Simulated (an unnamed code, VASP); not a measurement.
# Cross-check of BeTe between VASP and the unnamed code

Aim: how closely do two programs agree when they are given the same cell, functional and k mesh? The cell is taken from a series of VASP runs on this material, whose earlier steps may have relaxed, scaled or displaced it; both programs get it as it stands.

Calculated with the unnamed code; plane waves, with VASP 6.6.1 beside it; band structure at HSE06, spin-orbit coupling.

**1. The starting structure**

It takes space group F-43m (No. 216, cubic). The conventional cell has a = 5.540 Å, b = 5.540 Å, c = 5.540 Å, α = 90.00°, β = 90.00°, γ = 90.00°. Nearest to Te lie 4 Be at 2.40 Å. Nearest to Be lie 4 Te at 2.40 Å. Farther neighbours and most contacts between anions are not listed.

Structure file:

```cif
data_structure
_symmetry_space_group_name_H-M 'P 1'
_symmetry_Int_Tables_number 1
_cell_length_a 3.9174
_cell_length_b 3.9174
_cell_length_c 3.9174
_cell_angle_alpha 60.000
_cell_angle_beta 60.000
_cell_angle_gamma 60.000
_cell_volume 42.51
loop_
_atom_site_label
_atom_site_type_symbol
_atom_site_fract_x
_atom_site_fract_y
_atom_site_fract_z
_atom_site_occupancy
Te1 Te 0.75000 0.75000 0.75000 1
Be2 Be 0.00000 0.00000 0.00000 1
```

**2. The unnamed code: band structure, HSE06, spin-orbit coupling**

The unnamed code runs on its fully relativistic PAW (standard-fr) files.

The same path points are solved in both programs, so levels can be compared one by one.

input.yaml

```yaml
crystal:
  lattice:
    - [0.0, 2.77, 2.77]
    - [2.77, 0.0, 2.77]
    - [2.77, 2.77, 0.0]
  atoms:
    - { symbol: Te, position: [0.75, 0.75, 0.75] }
    - { symbol: Be, position: [0.0, 0.0, 0.0] }
hamiltonian:
  xc: { exchange: pbe, correlation: pbe, exx: { coeff: 0.25, omega: 0.2 } }
  pseudopotentials: { kind: paw_fr }
magnetization:
  noncollinear: true
  spin_orbit: true
kpoints:
  mp_grid: { grid: [4, 4, 4] }
  band_path:
    path:
      - [0.0, 0.0, 0.0]
      - [0.5, 0.0, 0.5]
      - [0.5, 0.22222, 0.72222]
      - [0.40278, 0.34722, 0.75]
      - [0.125, 0.125, 0.25]
      - [0.27778, 0.27778, 0.27778]
      - [0.55556, 0.38889, 0.55556]
      - [0.58333, 0.25, 0.66667]
      - [0.5, 0.30556, 0.69444]
      - [0.48611, 0.48611, 0.52778]
      - [0.625, 0.25, 0.625]
      - [0.5, 0.0, 0.5]
    npoints: 1
scf:
  occupations: { method: gaussian, width: 0.03 }
  n_extra_bands: 14
output:
  forces: true
  stress: true
  eigenvalues: true
```

The run is started by

```sh
> dft run input.yaml --threads 4 --pin off --max-ram 9216MiB --backend cpu --events-out ev --progress --plain --runs-dir out
```

Numbers of over 12 decimals in the logs are rounded to 6 here.

What it wrote:

```text
Warning: output.stress: scf.convergence.dr2_threshold = 1e-7 eV (the SCF's general default) is looser than the 2e-10 eV advised for a printed stress (1e-10 eV for each atom of the cell: 2). What an SCF threshold leaves in a stress goes as its square root, and in the free energy as the threshold itself, and one threshold admits the most on a small cell: [figures from the program's tests cut] Set scf.convergence.dr2_threshold to 2e-10 eV or tighter. The threshold is an SCF's pass mark: one that does not reach it within its budget of iterations ends unconverged, or closes short of it on a stop that the run arms, and scf.convergence.dr2_threshold's page says what that costs each kind of run
Warning: output.stress: scf.exx.energy_threshold = 1e-6 eV is looser than the 2e-8 eV advised for a stress under a hybrid functional (1e-8 eV for each atom of the cell: 2). Every SCF of the exchange loop can meet its threshold on dr2 while the loop round them stops early: no threshold on dr2 bounds what that leaves in the stress. Set scf.exx.energy_threshold to 2e-8 eV or tighter. The threshold is the loop's pass mark: a loop that does not reach it within its budget of cycles ends unconverged, and scf.exx.energy_threshold's page has the law
scf.n_extra_bands = 14 over 18 filled bands (N_el = 18.0): the run solves 32 bands
Engine: dft, aarch64-unknown-linux-gnu
Pseudopotentials: kind: paw_fr
Pseudopotential: Te, paw_fr, valence charge 16, recommended cutoff 420 eV (normal), Te.paw#standard-fr
Pseudopotential: Be, paw_fr, valence charge 2, recommended cutoff 420 eV (normal), Be.paw#standard-fr
Functional definition: unnamed
  parameter a_1 = 0.25
  parameter omega_1 = 0.2/angstrom
  exchange = pbe_x + (-a_1)*pbe_x_sr(omega_1) + a_1*exact_x_sr(omega_1)
  correlation = pbe_c
non-collinear run that drives no moment, with spin-orbit: no starting moment large enough to seed its density (crystal.atoms[].spin), no starting occupations that ask for one, no magnetisation constraint and no magnetic field, so the semilocal B_xc is pinned to zero
Crystal: 2 atoms, lattice volume = 42.508 Å³
Basis set: ecut = 420 eV, 869 PW (Γ), exchange–correlation on 54×54×54 points (8 copies of the dense FFT grid, shifted against one another)
Bands: 32, of which v1, the nominal top of the filled ones, is band 18 counted from 1 (17 counted from 0)
Symmetry: 24 space group operations + 24 with time reversal
Magnetic group: BNS 216.75 (UNI 1577), of the structure as read, at distance tolerance 3.5e-5 Å
k-points: 8 of 64 (time reversal used)
Projection manifold: j_resolved (fully-relativistic pseudo-atomic orbitals)
Non-local potential: Te, projectors of the file, l = 0: 2, l = 1: 4, l = 2: 4, l = 3: 4
Non-local potential: Be, projectors of the file, l = 0: 2, l = 1: 4, l = 2: 2
PAW form: soft (Blöchl's): semilocal exchange-correlation on the pseudo side does not see the compensation charge
PAW frozen core: Te, regenerated for the run's functional, and the local potential with it (the file was generated under x = pbe(κ = 0.804, μ = 0.219515), c = pbe(β = 0.066725))
PAW frozen core: Be, regenerated for the run's functional, and the local potential with it (the file was generated under x = pbe(κ = 0.804, μ = 0.219515), c = pbe(β = 0.066725))
PAW one-centre angular grid: Te, 590 points (default); XC on 96 Gauss nodes
PAW one-centre angular grid: Be, 110 points (default); XC on 64 Gauss nodes
Initial density: superposition of atomic densities (chi_scale 0.1, normalization cell, long waves kept (reshape's long-wave potential 0.00 eV rms))
Initial wavefunctions: pseudopotential atomic-orbital guess
Functional: x = pbe(κ = 0.804, μ = 0.219515), c = pbe(β = 0.066725), warm-up for x = pbe(κ = 0.804, μ = 0.219515) + 0.25 (exact − pbe) at short range (hse, ω = 0.2 Å⁻¹), c = pbe(β = 0.066725)
SCF iter   1: F=—  HF=-7076.199611 eV  |F-HF|=—  |Δ(HF+E_count)|=         —  Δρ=3.37e-2  dr2=6.44e-1  dr2_m=0.00e0 (ungated)  ethr=1.00e-1  |M|=0.00e0 ∫|m|=0.00e0 μB  |m|>n=0.0e0 m-floor=0.0e0 τ_xc=0.0e0  β_m=0.30  ⟨swp⟩=6.4  Hψ=984  notcnv=0
preconditioner: auto → none  [insulator: Δε(μ)=1.594 eV  Ē_g=12.916 eV  σ=0.030 eV  W_gap=1.00  n_scr=14 (ndim 8)  ℏωp=16.1 eV  f_vac=0.000  D(μ)=0.00/eV (n_scr^D=0)]
SCF iter   2: F=—  HF=-7076.065676 eV  |F-HF|=—  |Δ(HF+E_count)|=   1.34e-1  Δρ=2.00e-2  dr2=1.97e-1  dr2_m=0.00e0 (ungated)  ethr=3.58e-3  |M|=0.00e0 ∫|m|=0.00e0 μB  |m|>n=0.0e0 m-floor=0.0e0 τ_xc=0.0e0  β_m=0.48  ⟨swp⟩=3.4  Hψ=578  notcnv=0  defer=2
iter 3 solved again at ethr=2.97e-5 eV; its pass at ethr=1.10e-3 eV (dr2=5.35e-3 eV) is discarded
SCF iter   3: F=—  HF=-7076.022111 eV  |F-HF|=—  |Δ(HF+E_count)|=   4.36e-2  Δρ=4.11e-3  dr2=5.16e-3  dr2_m=0.00e0 (ungated)  ethr=2.97e-5  |M|=0.00e0 ∫|m|=0.00e0 μB  |m|>n=0.0e0 m-floor=0.0e0 τ_xc=0.0e0  β_m=0.54  ⟨swp⟩=4.4  Hψ=1206  notcnv=0  defer=18
SCF iter   4: F=—  HF=-7076.022925 eV  |F-HF|=—  |Δ(HF+E_count)|=   8.14e-4  Δρ=1.03e-3  dr2=3.00e-4  dr2_m=0.00e0 (ungated)  ethr=2.87e-5  |M|=0.00e0 ∫|m|=0.00e0 μB  |m|>n=0.0e0 m-floor=0.0e0 τ_xc=0.0e0  β_m=0.63  ⟨swp⟩=2.5  Hψ=522  notcnv=0  defer=10
[...]
Exchange kernel: α = 0.2500, screened, ω = 0.2000 Å⁻¹, Wigner–Seitz truncation, v(0) = 1098.7184 eV·Å³, q-mesh 4×4×4, nearest image of the exchange supercell L = 15.67 Å, pair-density grid 15×15×15, without the augmentation charges, whose exchange is taken in its separable form by FFT convolution over the k-point mesh (sized by the pseudopotential files, 24×24×24 at the most), smooth part of the exact exchange by density-matrix convolution
Frozen-core exchange: fock
SCF iter   1: F=—  HF=-7075.969492 eV  |F-HF|=—  |Δ(HF+E_count)|=         —  Δρ=3.18e-3  dr2=4.65e-3  dr2_m=0.00e0 (ungated)  ethr=3.36e-7  |M|=0.00e0 ∫|m|=0.00e0 μB  |m|>n=0.0e0 m-floor=0.0e0 τ_xc=0.0e0  β_m=0.30  ⟨swp⟩=9.6  Hψ=1354  notcnv=0
preconditioner: auto → none  [insulator: Δε(μ)=2.219 eV  Ē_g=14.496 eV  σ=0.030 eV  W_gap=1.00  n_scr=14 (ndim 8)  ℏωp=16.1 eV  f_vac=0.009  D(μ)=0.00/eV (n_scr^D=0)]
SCF iter   2: F=—  HF=-7075.967979 eV  |F-HF|=—  |Δ(HF+E_count)|=   1.51e-3  Δρ=1.57e-3  dr2=5.88e-4  dr2_m=0.00e0 (ungated)  ethr=3.36e-7  |M|=0.00e0 ∫|m|=0.00e0 μB  |m|>n=0.0e0 m-floor=0.0e0 τ_xc=0.0e0  β_m=0.65  ⟨swp⟩=4.0  Hψ=729  notcnv=0
SCF iter   3: F=—  HF=-7075.969787 eV  |F-HF|=—  |Δ(HF+E_count)|=   1.81e-3  Δρ=3.55e-4  dr2=4.03e-5  dr2_m=0.00e0 (ungated)  ethr=3.36e-7  |M|=0.00e0 ∫|m|=0.00e0 μB  |m|>n=0.0e0 m-floor=0.0e0 τ_xc=0.0e0  β_m=0.65  ⟨swp⟩=4.2  Hψ=662  notcnv=0
SCF iter   4: F=—  HF=-7075.969773 eV  |F-HF|=—  |Δ(HF+E_count)|=   1.40e-5  Δρ=3.73e-5  dr2=2.18e-6  dr2_m=0.00e0 (ungated)  ethr=2.00e-7  |M|=0.00e0 ∫|m|=0.00e0 μB  |m|>n=0.0e0 m-floor=0.0e0 τ_xc=0.0e0  β_m=0.82  ⟨swp⟩=3.0  Hψ=485  notcnv=0
SCF iter   5: F=-7075.969788 eV  HF=-7075.969788 eV  |F-HF|=6.64e-8  |Δ(HF+E_count)|=   1.58e-5  Δρ=2.49e-5  dr2=2.44e-7  dr2_m=0.00e0 (ungated)  ethr=3.50e-9  |M|=0.00e0 ∫|m|=0.00e0 μB  |m|>n=0.0e0 m-floor=0.0e0 τ_xc=0.0e0  ⟨swp⟩=4.5  Hψ=788  notcnv=0
SCF 2 stopped early in 5 iterations: F = -7075.969788 eV  dr2 = 2.44e-7
hybrid outer 1: dexx = +2.201e-3 eV, tail = 4.47e-5 eV
Projection manifold: j_resolved (fully-relativistic pseudo-atomic orbitals)
Exchange kernel: α = 0.2500, screened, ω = 0.2000 Å⁻¹, Wigner–Seitz truncation, v(0) = 1098.7184 eV·Å³, q-mesh 4×4×4, nearest image of the exchange supercell L = 15.67 Å, pair-density grid 15×15×15, without the augmentation charges, whose exchange is taken in its separable form by FFT convolution over the k-point mesh (sized by the pseudopotential files, 24×24×24 at the most), smooth part of the exact exchange by density-matrix convolution
Frozen-core exchange: fock
SCF iter   1: F=—  HF=-7075.969917 eV  |F-HF|=—  |Δ(HF+E_count)|=         —  Δρ=2.82e-5  dr2=4.62e-7  dr2_m=0.00e0 (ungated)  ethr=1.24e-6  |M|=0.00e0 ∫|m|=0.00e0 μB  |m|>n=0.0e0 m-floor=0.0e0 τ_xc=0.0e0  β_m=0.30  ⟨swp⟩=4.1  Hψ=554  notcnv=0
preconditioner: auto → none  [insulator: Δε(μ)=2.247 eV  Ē_g=14.491 eV  σ=0.030 eV  W_gap=1.00  n_scr=14 (ndim 8)  ℏωp=16.1 eV  f_vac=0.010  D(μ)=0.00/eV (n_scr^D=0)]
SCF iter   2: F=—  HF=-7075.969917 eV  |F-HF|=—  |Δ(HF+E_count)|=   6.61e-8  Δρ=1.17e-5  dr2=3.45e-8  dr2_m=0.00e0 (ungated)  ethr=2.48e-9  |M|=0.00e0 ∫|m|=0.00e0 μB  |m|>n=0.0e0 m-floor=0.0e0 τ_xc=0.0e0  β_m=0.65  ⟨swp⟩=3.6  Hψ=563  notcnv=0
SCF iter   3: F=—  HF=-7075.969917 eV  |F-HF|=—  |Δ(HF+E_count)|=   6.06e-8  Δρ=5.34e-6  dr2=5.93e-9  dr2_m=0.00e0 (ungated)  ethr=1.41e-10  |M|=0.00e0 ∫|m|=0.00e0 μB  |m|>n=0.0e0 m-floor=0.0e0 τ_xc=0.0e0  β_m=0.65  ⟨swp⟩=4.0  Hψ=649  notcnv=0  defer=8
SCF iter   4: F=-7075.969917 eV  HF=-7075.969917 eV  |F-HF|=4.69e-10  |Δ(HF+E_count)|=   3.98e-9  Δρ=1.70e-6  dr2=1.09e-9  dr2_m=0.00e0 (ungated)  ethr=3.22e-11  |M|=0.00e0 ∫|m|=0.00e0 μB  |m|>n=0.0e0 m-floor=0.0e0 τ_xc=0.0e0  ⟨swp⟩=3.4  Hψ=618  notcnv=0  defer=2
SCF 3 converged in 4 iterations: F = -7075.969917 eV  dr2 = 1.09e-9
  Residual-converged pass: ⟨swp⟩=2.4  Hψ=353  notcnv=0  max |occ|·‖R‖ = 2.4e-6 eV (tolerance 2.4e-6 eV)  dr2=1.11e-9  dr2_m=0.00e0 (ungated)  dr2_onsite=6.83e-11  max |Δocc| = 0.0e0
hybrid outer 2: dexx = +1.066e-7 eV, tail = 6.44e-9 eV, Δε = 1.77e-3 eV (about 6.09e-5 eV left of the loop's levels)
NSCF: frozen V_eff on 12 k-points
hybrid SCF converged: 2 outer / 9 inner (+5 warm-up), last move |dexx| = 1.07e-7 eV, tail = 6.44e-9 eV
Magnetization: |M| = 0.0000 μB,  M = (+0.0000, +0.0000, +0.0000) μB
Absolute magnetization: 0.0000 μB (∫|m|)
  site 0: m = (+0.0000, +0.0000, +0.0000) μB, |m| = 0.0000 μB  (R = 0.99 Å)
  site 1: m = (+0.0000, +0.0000, +0.0000) μB, |m| = 0.0000 μB  (R = 0.99 Å)
Free energy (F): -7075.969917 eV
Frozen-core exchange: fock
Harris-Foulkes:  -7075.969917 eV  (|F-HF|=4.69e-10)
Internal energy: -7075.969917 eV  (E = F + TS)
E sigma→0 (E₀):  -7075.969917 eV
Fermi energy:    9.080874 eV
--- Per-component energies (eV) ---
  E_band       = -292.517955
  E_kinetic    = 201.507065
  E_local      = -1327.022269  (includes V_loc(G=0)·N_el)
  E_nonlocal   = -306.007700
  E_hartree    = 841.844596
  E_xc         = -116.503940
  E_vxc        = -101.034222  (∫ρ·V_xc dr)
  E_exx        = -48.375738  (= α·E_x^exact, valence–valence)
  E_paw        = -4705.313506  (= ΣΔE_a)
  E_vpaw       = -346.898242  (= ΣTr[D̂ρ^β])
  E_aug_tail   = -0.000216  (compensation charges beyond the density's cutoff)
  E_ewald      = -1615.915793
  E_core_change = -0.182415  (= ΣΔE_core)
  E_smearing   = -0.000000  (= −TS)
  E_closure    = 0.000000  (closes the sum)
  Σ components = -7075.969917   (vs F -7075.969917, Δ=9.09e-13)
--- Forces (eV/Å), atoms counted from 1 ---
  atom   1  Te    -0.00000000     0.00000000    -0.00000000
  atom   2  Be    -0.00000000     0.00000000     0.00000000
  max |Σ_I F_I| component: 3.86e-16 eV/Å
--- Stress (GPa, compression-positive) ---
        3.741291      -0.000000      -0.000000
       -0.000000       3.741291       0.000000
       -0.000000       0.000000       3.741291
  P = ⅓ Tr σ = 3.7413 GPa (37.413 kbar)
--- Band table (eV; the first three rows and the last of 8) ---
  k-point 0: bands = [... 14 lower, 7.9576, 7.9576, 7.9576, 7.9576, 12.0436, 12.0436, 12.1231, 12.1231, ... 10 higher]
  k-point 1: bands = [... 14 lower, 6.5816, 6.5816, 7.1402, 7.1413, 11.9636, 11.9636, 13.0124, 13.0124, ... 10 higher]
  k-point 2: bands = [... 14 lower, 6.0376, 6.0376, 6.5876, 6.5876, 11.7321, 11.7321, 13.0874, 13.0874, ... 10 higher]
  k-point 7: bands = [... 14 lower, 3.0411, 3.5347, 3.9440, 4.0014, 13.7443, 13.7680, 14.0904, 14.1137, ... 10 higher]
```

Elapsed: 75 s, on 4 threads of Arm Neoverse V2, shared host; peak memory 0.87 GiB; 4.5 min of CPU time.

(Part 1 of 2 ends here.)

[Lines on the potential files, build, host, timing and source positions are cut from VASP's logs without a mark.]

[Logs are printed without paths, hosts, clocks, repeated set-up lines and the standing remarks that a program may print on its own settings, such as how far it seeks lower states.]

[Hosts, paths, dates, database ids (printed as entryN), source tags and the programs' standing remarks are cut or masked in the printed files.]
